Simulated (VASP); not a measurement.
Here is a VASP 6.6.1 calculation.

INCAR

```
SYSTEM = Sc4Ga7
PREC = Accurate ; ENCUT = 520
EDIFF = 1E-7 ; ISMEAR = -1
SIGMA = 0.1 ; LREAL = .FALSE.
LASPH = .TRUE. ; NELM = 100
ALGO = Fast ; ISIF = 2
LWAVE = .FALSE. ; LCHARG = .FALSE.
GGA = PE ; NBANDS = 78
```

Contents of KPOINTS:

```
regular mesh
0
G
  3 2 3
  0 0 0
```

The input POSCAR:

```
Sc4Ga7
1.0
   -2.1021852500      3.3584190000      4.0185251300
    8.4087420000      0.0000000000     -0.0000005200
    2.1021852500      3.3584190000     -4.0185251300
Ga Sc
7 4
Direct
    0.1893899445      0.0568262260      0.8671893566
    0.7820454789      0.3848243595      0.1419902057
    0.3813657327      0.4033399069      0.7329041068
    0.2169582574      0.6015873196      0.8726818381
    0.6271538515      0.5944533041      0.2767140101
    0.7782560939      0.9524000408      0.1320094210
    0.4325911929      0.9548235450      0.6183574826
    0.8120141002      0.2910163736      0.7016424745
    0.2130027674      0.2429568076      0.2934185576
    0.8010674156      0.7597011776      0.7021464478
    0.1959416328      0.7057510046      0.3084445084
```

Potentials or basis: VASP PAW PBE potentials, release 64 (Ga_d, Sc_sv).

Run with:

```sh
$ cat potpaw_PBE.64/Ga_d/POTCAR potpaw_PBE.64/Sc_sv/POTCAR > POTCAR
$ mpirun -np 1 vasp_std > vasp.out
```

Task: Predict the band gap on the k mesh.

Result: None (metal or under the smearing width).

Task: Predict the pressure.

Result: -4.5 GPa.

Task: Predict the largest force.

Result: 0.159 eV/Å.

Forces in eV/Å, atoms in the order of the input:
```
Ga   0.056 -0.012 -0.016
Ga  -0.010  0.000  0.009
Ga  -0.003 -0.009  0.059
Ga  -0.049  0.012 -0.004
Ga  -0.003  0.016  0.012
Ga   0.015 -0.018 -0.029
Ga   0.004  0.031 -0.156
Sc  -0.032  0.025  0.032
Sc  -0.040 -0.023  0.036
Sc   0.030 -0.001  0.018
Sc   0.031 -0.021  0.041
```

Caveat: the k mesh is coarse (spacing up to 0.42 Å⁻¹), so the values aren't converged.

The PBE single point behind this (11 atoms in its input) took 3.7 min of wall time on one MPI rank of Intel Xeon 6975P-C (Granite Rapids). The host was shared, so the time is rough.
